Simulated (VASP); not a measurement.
# Settings for GaN: elastic tensor

GaN, P6_3mc (no. 186), 4 atoms in the cell. PBE, elastic tensor by finite differences; PAW potentials Ga_d, N (PBE set). VASP 6.6.1.

Wanted: bulk modulus within 1.5 %; shear modulus within 3 %; lowest eigenvalue of the elastic tensor within 5 %.

Geometry: relaxed with this functional.

POSCAR:
```
GaN
1.0
    3.2182315398      0.0000000000      0.0000000000
   -1.6091157699      2.7870702687      0.0000000000
    0.0000000000      0.0000000000      5.2435638862
Ga N
2 2
Direct
    0.6666666667      0.3333333333      0.4991451767
    0.3333333333      0.6666666667      0.9991451767
    0.6666666667      0.3333333333      0.8758548233
    0.3333333333      0.6666666667      0.3758548233
```

The series start from Plane-wave cutoff (eV): 600; k mesh: 8x8x4; SCF threshold (eV): 1e-7; Projectors in real space: False. Each series keeps the choices made before it, and each single choice may use up half of a tolerance.

On the elastic constants: by a convention, VASP's IBRION = 6 tables leave the cell's pressure out of the nine constants of the upper-left block (C11, C12, …, C33), while the moduli follow from the slopes of stress against strain, which include it. A cell that was relaxed at other settings is under some stress, which a low cutoff or a coarse mesh can make large. So each run's own pressure, from the first "in kB" line of its OUTCAR, was added to those nine before the moduli below were worked out. For the runs in the tables it lies between −3.3 and 0.18 GPa (negative under tension). Where the pressures differ between axes, each constant had the mean along its two axes added. That is approximate, and such constants may still be off by up to about 0.61 GPa.

## Plane-wave cutoff (eV)

| Plane-wave cutoff (eV) | Bulk modulus (GPa) | Shear modulus (GPa) | Lowest eigenvalue of the elastic tensor (GPa) |
|---|---|---|---|
| 400 | 186.6 | 117.3 | 102.1 |
| 480 | 174.6 | 107.2 | 92.08 |
| 600 | 170 | 104.3 | 89.22 |
| 720 | 171.5 | 105.1 | 90.03 |
| 880 (reference) | 171.8 | 104.9 | 89.82 |

Chosen: 720, the loosest value from which every tighter one stays within half of the tolerance.

## k mesh

| k mesh | Bulk modulus (GPa) | Shear modulus (GPa) | Lowest eigenvalue of the elastic tensor (GPa) |
|---|---|---|---|
| 4x4x4 | 171.8 | 105.2 | 90.11 |
| 6x6x4 | 171.6 | 105.2 | 90.06 |
| 8x8x4 | 171.5 | 105.1 | 90.03 |
| 10x10x6 | 171.6 | 105.1 | 90.04 |
| 12x12x8 (reference) | 171.5 | 105.1 | 90.04 |

Chosen: 4x4x4.

## SCF threshold (eV)

| SCF threshold (eV) | Bulk modulus (GPa) | Shear modulus (GPa) | Lowest eigenvalue of the elastic tensor (GPa) |
|---|---|---|---|
| 1e-6 | 170.6 | 104.3 | 89.05 |
| 1e-7 | 171.8 | 105.2 | 90.11 |
| 1e-8 (reference) | 172.5 | 105 | 89.89 |

Chosen: 1e-7.

## Projectors in real space

| Projectors in real space | Bulk modulus (GPa) | Shear modulus (GPa) | Lowest eigenvalue of the elastic tensor (GPa) |
|---|---|---|---|
| False | 171.8 | 105.2 | 90.11 |
| Auto | 173 | 106.5 | 91.33 |

Chosen: False.

## All choices together

| Input | Bulk modulus (GPa) | Shear modulus (GPa) | Lowest eigenvalue of the elastic tensor (GPa) |
|---|---|---|---|
| program defaults, k mesh 6x6x4 (naive) | 185.6 | 115.5 | 100.2 |
| chosen settings | 171.8 | 105.2 | 90.11 |
| reference settings throughout | 171.8 | 104.7 | 89.61 |

The tolerance is met.

## The input

INCAR:
```
PREC = Accurate
ENCUT = 720
EDIFF = 1E-7
ISMEAR = 0
SIGMA = 0.02
LREAL = F
LASPH = T
ALGO = Normal
NELM = 120
LWAVE = F
LCHARG = F
GGA = PE
IBRION = 6
NFREE = 2
POTIM = 0.015
NSW = 1
ISIF = 3
KPAR = 4
```

KPOINTS:
```
Automatic mesh
0
Gamma
  4 4 4
  0 0 0
```

Commands:
```
cat potpaw_PBE.64/Ga_d/POTCAR potpaw_PBE.64/N/POTCAR > POTCAR
mpirun -np 4 vasp_std > vasp.out
```

Limits: the cell was relaxed beforehand at a higher cutoff and on a dense mesh; whether these settings would do for relaxing it wasn't tried.

The chosen input took VASP 6.6.1 90 s on 4 cores (AMD EPYC 9R45 (Zen 5)), a shared host.

## An input that fails: cutoff far too low

It runs to its end, but against the unchanged starting input it is off by 61 % in the bulk modulus, 100 % in the shear modulus, 118 % in the lowest eigenvalue of the elastic tensor.

Changes against the starting input:
```
- ENCUT = 600
+ ENCUT = 240
```
